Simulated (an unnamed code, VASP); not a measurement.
## CoSi2 in two plane-wave programs

Aim: how closely do two programs agree when they are given the same cell, functional and k mesh? The cell is taken from a series of runs on this material, whose earlier steps may have relaxed, scaled, displaced or heated it; both programs get it as it stands.

Main program and level: unnamed code; plane waves, with VASP 6.6.1 beside it; PBEsol.

## 1. Set-up

It takes space group I4/mmm (No. 139, tetragonal). The conventional cell has a = 3.800 Å, b = 3.800 Å, c = 5.153 Å, α = 90.00°, β = 90.00°, γ = 90.00°. Nearest to Si lie 4 Co at 2.30 Å. Co has 8 Si at 2.30 Å nearest. Farther neighbours are not listed.

Coordinates:

```cif
data_structure
_symmetry_space_group_name_H-M 'P 1'
_symmetry_Int_Tables_number 1
_cell_length_a 3.7227
_cell_length_b 3.7227
_cell_length_c 3.7998
_cell_angle_alpha 59.312
_cell_angle_beta 59.312
_cell_angle_gamma 61.377
_cell_volume 37.20
loop_
_atom_site_label
_atom_site_type_symbol
_atom_site_fract_x
_atom_site_fract_y
_atom_site_fract_z
_atom_site_occupancy
Si1 Si 0.25000 0.25000 0.25000 1
Si2 Si 0.75000 0.75000 0.75000 1
Co3 Co 0.00000 0.00000 0.00000 1
```

## 2. VASP: zone-centre phonons, PBEsol

Second derivatives magnify differences that forces hide, and they need a tight electronic threshold.

Lines of VASP's logs that name or quote its potential files are left out.

Input file INCAR:

```
SYSTEM = CoSi2
PREC = Accurate
ENCUT = 600
EDIFF = 1E-08
NELM = 120
ISMEAR = 1
SIGMA = 0.2
LREAL = .FALSE.
ALGO = Normal
GGA = PS
NBANDS = 14
LASPH = .TRUE.
LORBIT = 11
LWAVE = .FALSE.
LCHARG = .FALSE.
ISIF = 2
IBRION = 8
GGA_COMPAT = .FALSE.
KPAR = 2
```

Input file POSCAR:

```
CoSi2
1.0
    0.0000000000      2.6868958063      2.5765867723
    2.6868958063      0.0000000000      2.5765867723
    2.6868958063      2.6868958063      0.0000000000
Si Co
2 1
Direct
    0.2500000000      0.2500000000      0.2500000000
    0.7500000000      0.7500000000      0.7500000000
    0.0000000000      0.0000000000      0.0000000000
```

Input file KPOINTS:

```
Automatic mesh
0
Gamma
16 16 16
0 0 0
```

Potentials, in the order of the species: Si and Co (PBE family, release 64).

Run with:

```console
mpirun -np 2 vasp_std
```

Numbers of over 12 decimals in the logs are rounded to 6 here.

Log:

```text
[banner, memory and clock lines left out]
running    2 mpi-ranks, on    1 nodes
 distrk:  each k-point on    1 cores,    2 groups
 distr:  one band on    1 cores,    1 groups

 POSCAR found type information on POSCAR SiCo
 POSCAR found :  2 types and       3 ions
|                                                                             |
|               ----> ADVICE to this user running VASP <----                  |
|                                                                             |
|     You enforced a specific xc type in the INCAR file but a different       |
|     [... a line on the potential file left out ...]
|     I HOPE YOU KNOW WHAT YOU ARE DOING!                                     |
|                                                                             |

 LDA part: xc-table for (Slater+PW92), standard interpolation
 POSCAR, INCAR and KPOINTS ok, starting setup
 FFT: planning ... GRIDC
 FFT: planning ... GRID_SOFT
 FFT: planning ... GRID
 WAVECAR not read
 entering main loop
       N       E                     dE             d eps       ncg     rms          rms(c)
DAV:   1     0.708215629625E+02    0.70822E+02   -0.76875E+03  9780   0.131E+03
DAV:   2    -0.184058020809E+02   -0.89227E+02   -0.81308E+02 10162   0.243E+02
DAV:   3    -0.225195121760E+02   -0.41137E+01   -0.39912E+01 12898   0.587E+01
DAV:   4    -0.226017658430E+02   -0.82254E-01   -0.82126E-01 11552   0.763E+00
DAV:   5    -0.226042542130E+02   -0.24884E-02   -0.24881E-02 13316   0.144E+00    0.155E+01
DAV:   6    -0.261636941069E+02   -0.35594E+01   -0.32604E+01 11168   0.123E+02    0.177E+01
DAV:   7    -0.210008613756E+02    0.51628E+01   -0.14142E+01 12502   0.963E+01    0.360E+00
DAV:   8    -0.210040127114E+02   -0.31513E-02   -0.96551E-01 11850   0.716E+00    0.193E+00
DAV:   9    -0.209652977505E+02    0.38715E-01   -0.98233E-02 12250   0.631E+00    0.463E-01
DAV:  10    -0.209648477608E+02    0.44999E-03   -0.69466E-03 14510   0.120E+00    0.106E-01
DAV:  11    -0.209647047431E+02    0.14302E-03   -0.58740E-04 14404   0.462E-01    0.410E-02
DAV:  12    -0.209647145185E+02   -0.97753E-05   -0.33754E-05 11488   0.481E-02    0.207E-02
DAV:  13    -0.209647130418E+02    0.14766E-05   -0.31565E-06 14770   0.246E-02    0.581E-03
DAV:  14    -0.209647130361E+02    0.57596E-08   -0.85381E-07 15058   0.130E-02    0.270E-03
DAV:  15    -0.209647131132E+02   -0.77156E-07   -0.12205E-07 15246   0.635E-03    0.784E-04
DAV:  16    -0.209647131342E+02   -0.20945E-07   -0.11141E-08  7268   0.142E-03    0.251E-04
DAV:  17    -0.209647131314E+02    0.27392E-08   -0.43251E-09  6554   0.692E-04
   1 F= -.20964713E+02 E0= -.20964926E+02  d E =0.637734E-03
 Linear response reoptimize wavefunctions to high precision
DAV:   1    -0.209647131332E+02   -0.18154E-08   -0.84928E-10  7778   0.431E-04
DAV:   2    -0.209647131332E+02    0.90949E-12   -0.20857E-10  6086   0.131E-04
 Linear response DOF=           4
 Linear response progress:
  Degree of freedom:   1/  4
       N       E                     dE             d eps       ncg     rms          rms(c)
RMM:   1    -0.207043519406E-01   -0.20704E-01    0.25458E-02 76565   0.131E+00
RMM:   2    -0.179277329313E-01    0.27766E-02   -0.11578E-03 43329   0.590E-01    0.100E-01
RMM:   3    -0.181210984435E-01   -0.19337E-03   -0.54634E-04 51089   0.180E-01    0.536E-02
RMM:   4    -0.183308464584E-01   -0.20975E-03   -0.93369E-05 47669   0.751E-02    0.864E-03
RMM:   5    -0.183185345699E-01    0.12312E-04   -0.83852E-06 53192   0.225E-02    0.558E-03
RMM:   6    -0.182930172187E-01    0.25517E-04   -0.17495E-06 52222   0.989E-03    0.176E-03
RMM:   7    -0.183001702430E-01   -0.71530E-05   -0.97866E-08 47109   0.482E-03    0.881E-04
RMM:   8    -0.183066858578E-01   -0.65156E-05   -0.16192E-07 51212   0.262E-03    0.425E-04
RMM:   9    -0.183054054807E-01    0.12804E-05   -0.19052E-08 54569   0.787E-04    0.894E-05
RMM:  10    -0.183054810252E-01   -0.75544E-07    0.18040E-09 57372   0.243E-04    0.263E-05
RMM:  11    -0.183055050265E-01   -0.24001E-07    0.23023E-09 55893   0.764E-05    0.140E-05
RMM:  12    -0.183054795050E-01    0.25522E-07   -0.12291E-09 58295   0.322E-05    0.331E-06
RMM:  13    -0.183054562821E-01    0.23223E-07   -0.16075E-09 55980   0.167E-05    0.151E-06
RMM:  14    -0.183054596895E-01   -0.34074E-08   -0.17922E-09 53597   0.107E-05    0.382E-07
 first order change of Fermi-energy  -0.23318E-04
 force on displaced ion       1 direction 1 :  -8.827  -0.000  -0.000
 Linear response progress:
  Degree of freedom:   2/  4
       N       E                     dE             d eps       ncg     rms          rms(c)
RMM:   1    -0.203607887464E-01   -0.20361E-01    0.36758E-02 43304   0.131E+00
RMM:   2    -0.180798328500E-01    0.22810E-02   -0.97214E-04 24549   0.571E-01    0.109E-01
RMM:   3    -0.182834884743E-01   -0.20366E-03   -0.52413E-04 28655   0.176E-01    0.566E-02
RMM:   4    -0.185029874466E-01   -0.21950E-03   -0.97425E-05 27131   0.748E-02    0.935E-03
RMM:   5    -0.184911330040E-01    0.11854E-04   -0.85206E-06 29859   0.225E-02    0.554E-03
RMM:   6    -0.184760812966E-01    0.15052E-04   -0.14712E-06 25573   0.139E-02    0.484E-03
RMM:   7    -0.184760019219E-01    0.79375E-07   -0.40213E-07 23955   0.953E-03    0.738E-04
RMM:   8    -0.184837162640E-01   -0.77143E-05   -0.12652E-07 29479   0.265E-03    0.484E-04
RMM:   9    -0.184825162669E-01    0.12000E-05   -0.18927E-08 30141   0.940E-04    0.125E-04
RMM:  10    -0.184822094326E-01    0.30683E-06   -0.30438E-09 30847   0.400E-04    0.505E-05
RMM:  11    -0.184823127151E-01   -0.10328E-06   -0.60284E-10 30145   0.136E-04    0.152E-05
RMM:  12    -0.184823034553E-01    0.92598E-08   -0.98532E-10 32823   0.454E-05    0.934E-06
 first order change of Fermi-energy  -0.17091E-03
 force on displaced ion       1 direction 3 :   0.000   0.000 -10.968
 Linear response progress:
  Degree of freedom:   3/  4
       N       E                     dE             d eps       ncg     rms          rms(c)
RMM:   1    -0.176108674043E+00   -0.17611E+00   -0.13399E-01 28295   0.269E+00
RMM:   2    -0.172365015670E+00    0.37437E-02   -0.30527E-03 24680   0.745E-01    0.195E-01
RMM:   3    -0.172291601210E+00    0.73414E-04   -0.59883E-04 27149   0.184E-01    0.114E-01
RMM:   4    -0.172889923989E+00   -0.59832E-03   -0.35964E-04 28920   0.134E-01    0.989E-03
RMM:   5    -0.172868351663E+00    0.21572E-04   -0.16983E-05 29154   0.353E-02    0.510E-03
RMM:   6    -0.172861228996E+00    0.71227E-05   -0.12398E-06 27501   0.115E-02    0.422E-03
RMM:   7    -0.172845442046E+00    0.15787E-04   -0.41069E-07 26018   0.773E-03    0.100E-03
RMM:   8    -0.172834673633E+00    0.10768E-04   -0.10975E-07 30120   0.229E-03    0.449E-04
RMM:   9    -0.172829817348E+00    0.48563E-05   -0.15674E-08 27909   0.102E-03    0.145E-04
RMM:  10    -0.172829873662E+00   -0.56313E-07   -0.52759E-09 28983   0.353E-04    0.393E-05
RMM:  11    -0.172829943325E+00   -0.69663E-07   -0.42463E-09 30753   0.150E-04    0.181E-05
RMM:  12    -0.172829818869E+00    0.12446E-06   -0.28110E-09 31302   0.580E-05    0.435E-06
RMM:  13    -0.172829790601E+00    0.28268E-07   -0.10875E-09 33546   0.276E-05    0.193E-06
RMM:  14    -0.172829791492E+00   -0.89138E-09   -0.75310E-09 29669   0.240E-05    0.722E-07
 first order change of Fermi-energy   0.19581E-03
 force on displaced ion       3 direction 1 : -12.939   0.000   0.000
 Linear response progress:
  Degree of freedom:   4/  4
       N       E                     dE             d eps       ncg     rms          rms(c)
RMM:   1    -0.175712189708E+00   -0.17571E+00   -0.13022E-01 15955   0.267E+00
RMM:   2    -0.172541149710E+00    0.31710E-02   -0.28995E-03 13923   0.718E-01    0.194E-01
RMM:   3    -0.172475523619E+00    0.65626E-04   -0.53044E-04 15337   0.174E-01    0.113E-01
RMM:   4    -0.173117169196E+00   -0.64165E-03   -0.36862E-04 16187   0.136E-01    0.849E-03
RMM:   5    -0.173079722808E+00    0.37446E-04   -0.14562E-05 16331   0.336E-02    0.492E-03
RMM:   6    -0.173056729414E+00    0.22993E-04   -0.11679E-06 16677   0.819E-03    0.150E-03
RMM:   7    -0.173038547962E+00    0.18181E-04   -0.91877E-08 16573   0.238E-03    0.425E-04
RMM:   8    -0.173036545177E+00    0.20028E-05   -0.52725E-09 14959   0.932E-04    0.337E-04
RMM:   9    -0.173034748594E+00    0.17966E-05   -0.51421E-09 13982   0.623E-04    0.604E-05
RMM:  10    -0.173033894563E+00    0.85403E-06   -0.27634E-09 17402   0.191E-04    0.266E-05
RMM:  11    -0.173033877050E+00    0.17513E-07   -0.18746E-09 16240   0.103E-04    0.720E-06
RMM:  12    -0.173033965103E+00   -0.88053E-07   -0.75397E-10 17448   0.479E-05    0.286E-06
RMM:  13    -0.173033942398E+00    0.22705E-07   -0.20640E-09 18394   0.282E-05    0.852E-07
RMM:  14    -0.173033941383E+00    0.10147E-08   -0.27214E-09 16009   0.219E-05    0.236E-07
 first order change of Fermi-energy   0.11320E-04
 force on displaced ion       3 direction 3 :   0.000   0.000 -13.019
 Linear response finished
```

OUTCAR, selected parts (step 2):

```text
ion  position               nearest neighbor table
   1  0.250  0.250  0.250-   3 2.30   3 2.30   3 2.30   3 2.30   2 2.58   2 2.58   2 2.69   2 2.69
                             2 2.69   2 2.69
   2  0.750  0.750  0.750-   3 2.30   3 2.30   3 2.30   3 2.30   1 2.58   1 2.58   1 2.69   1 2.69
                             1 2.69   1 2.69
   3  0.000  0.000  0.000-   2 2.30   2 2.30   2 2.30   1 2.30   1 2.30   1 2.30   2 2.30   1 2.30

  LATTYP: Found a body centered tetragonal cell.
 ALAT       =     3.7998444900
 C/A-ratio  =     1.3561538000

 Subroutine GETGRP returns: Found 16 space group operations
 (whereof 16 operations were pure point group operations)

The static configuration has the point symmetry D_4h.

 Found    349 irreducible k-points:

   k-points           NKPTS =    349   k-points in BZ     NKDIM =    349   number of bands    NBANDS=     14

   dimension x,y,z NGX =    30 NGY =   30 NGZ =   30
   dimension x,y,z NGXF=    60 NGYF=   60 NGZF=   60

   ENCUT  =  600.0 eV  44.10 Ry    6.64 a.u.   7.44  7.44  7.59*2*pi/ulx,y,z

   NELECT =      17.0000    total number of electrons

 k-points in reciprocal lattice and weights: Automatic mesh
   0.00000000  0.00000000  0.00000000       0.000
   0.06250000  0.00000000  0.00000000       0.002
   0.12500000  0.00000000  0.00000000       0.002
   0.18750000  0.00000000  0.00000000       0.002
   0.25000000  0.00000000  0.00000000       0.002
   0.31250000  0.00000000  0.00000000       0.002
   0.37500000  0.00000000  0.00000000       0.002
   0.43750000  0.00000000  0.00000000       0.002
   0.50000000  0.00000000  0.00000000       0.001
[...]
-0.31250000  0.18750000  0.50000000       0.001
  -0.25000000  0.25000000  0.50000000       0.000

 average (electrostatic) potential at core
       1 -78.7236       2 -78.7236       3 -77.6919

  Total        0.0065286      0.0065286      1.1410402      0.0000000     -0.0000000      0.0000000
  in kB        0.2811620      0.2811620     49.1399947      0.0000000     -0.0000000      0.0000000
  external PRESSURE =      16.5674396 kB  Pullay stress =       0.0000000 kB

  energy-cutoff  :      600.00
  volume of cell :       37.20
      direct lattice vectors                 reciprocal lattice vectors
     0.000000000  2.686895806  2.576586772    -0.186088347  0.186088347  0.194055176
     2.686895806  0.000000000  2.576586772     0.186088347 -0.186088347  0.194055176
     2.686895806  2.686895806  0.000000000     0.186088347  0.186088347 -0.194055176

 POSITION                                       TOTAL-FORCE (eV/Angst)
 -----------------------------------------------------------------------------------
      1.34345      1.34345      1.28829        -0.000000     -0.000000      0.000000
      4.03034      4.03034      3.86488         0.000000      0.000000     -0.000000
      0.00000      0.00000      0.00000        -0.000000      0.000000      0.000000
 -----------------------------------------------------------------------------------
    total drift:                                0.000000     -0.000000     -0.000000

 Eigenvectors and eigenvalues of the dynamical matrix
 ----------------------------------------------------

   1 f  =   11.587242 THz    72.804788 2PiTHz  386.508783 cm-1    47.920960 meV
             X         Y         Z           dx          dy          dz
      1.343448  1.343448  1.288293    -0.000000   -0.000000    0.707107
      4.030344  4.030344  3.864880    -0.000000   -0.000000   -0.707107
      0.000000  0.000000  0.000000     0.000000    0.000000    0.000000

   2 f  =   10.517738 THz    66.084895 2PiTHz  350.833967 cm-1    43.497849 meV
             X         Y         Z           dx          dy          dz
      1.343448  1.343448  1.288293     0.000000    0.000000   -0.505926
      4.030344  4.030344  3.864880     0.000000    0.000000   -0.505926
      0.000000  0.000000  0.000000    -0.000000   -0.000000    0.698626

   3 f  =   10.486840 THz    65.890759 2PiTHz  349.803331 cm-1    43.370066 meV
             X         Y         Z           dx          dy          dz
      1.343448  1.343448  1.288293     0.000000    0.506003    0.000000
      4.030344  4.030344  3.864880     0.000000    0.506003    0.000000
      0.000000  0.000000  0.000000    -0.000000   -0.698514   -0.000000

   4 f  =   10.486840 THz    65.890759 2PiTHz  349.803331 cm-1    43.370066 meV
             X         Y         Z           dx          dy          dz
      1.343448  1.343448  1.288293    -0.506003    0.000000   -0.000000
      4.030344  4.030344  3.864880    -0.506003    0.000000    0.000000
      0.000000  0.000000  0.000000     0.698514   -0.000000    0.000000

   5 f  =    9.864784 THz    61.982265 2PiTHz  329.053770 cm-1    40.797450 meV
             X         Y         Z           dx          dy          dz
      1.343448  1.343448  1.288293     0.707107    0.000000   -0.000000
      4.030344  4.030344  3.864880    -0.707107   -0.000000    0.000000
      0.000000  0.000000  0.000000    -0.000000   -0.000000    0.000000

   6 f  =    9.864784 THz    61.982265 2PiTHz  329.053770 cm-1    40.797450 meV
             X         Y         Z           dx          dy          dz
      1.343448  1.343448  1.288293     0.000000   -0.707107   -0.000000
      4.030344  4.030344  3.864880    -0.000000    0.707107    0.000000
      0.000000  0.000000  0.000000    -0.000000    0.000000    0.000000

   7 f/i=    0.000799 THz     0.005023 2PiTHz    0.026668 cm-1     0.003306 meV
             X         Y         Z           dx          dy          dz
      1.343448  1.343448  1.288293     0.290935    0.399146    0.000000
      4.030344  4.030344  3.864880     0.290935    0.399146    0.000000
      0.000000  0.000000  0.000000     0.421506    0.578283    0.000000

   8 f/i=    0.000799 THz     0.005023 2PiTHz    0.026668 cm-1     0.003306 meV
             X         Y         Z           dx          dy          dz
      1.343448  1.343448  1.288293    -0.399146    0.290935    0.000000
      4.030344  4.030344  3.864880    -0.399146    0.290935    0.000000
      0.000000  0.000000  0.000000    -0.578283    0.421506    0.000000

   9 f/i=    0.000842 THz     0.005291 2PiTHz    0.028090 cm-1     0.003483 meV
             X         Y         Z           dx          dy          dz
      1.343448  1.343448  1.288293     0.000000   -0.000000    0.494003
      4.030344  4.030344  3.864880     0.000000   -0.000000    0.494003
      0.000000  0.000000  0.000000     0.000000   -0.000000    0.715487

 ELASTIC MODULI CONTR FROM IONIC RELAXATION (kBar)
 Direction    XX          YY          ZZ          XY          YZ          ZX
 --------------------------------------------------------------------------------
 XX           0.0000      0.0000      0.0000      0.0000      0.0000      0.0000
 YY           0.0000      0.0000      0.0000      0.0000      0.0000      0.0000
 ZZ           0.0000      0.0000      0.0000      0.0000      0.0000      0.0000
 XY           0.0000      0.0000      0.0000   -474.7235     -0.0000     -0.0000
 YZ           0.0000      0.0000      0.0000     -0.0000   -731.8516      0.0000
 ZX           0.0000      0.0000      0.0000     -0.0000      0.0000   -729.6433
 --------------------------------------------------------------------------------
```

This run has no spin polarisation, so a moment on Co, if there is one, isn't seen. Its electron count is odd, so without a moment it is a metal by construction.

[end of part 1 of 2]

[Lines on the potential files, build, host, timing and source positions are cut from VASP's logs without a mark.]

[Logs are printed without paths, hosts, clocks, repeated set-up lines and the standing remarks that a program may print on its own settings, such as how far it seeks lower states.]

[Hosts, paths, dates, database ids (printed as entryN), source tags and the programs' standing remarks are cut or masked in the printed files.]

[VASP runs that did not converge can be left out without a line of their own.]
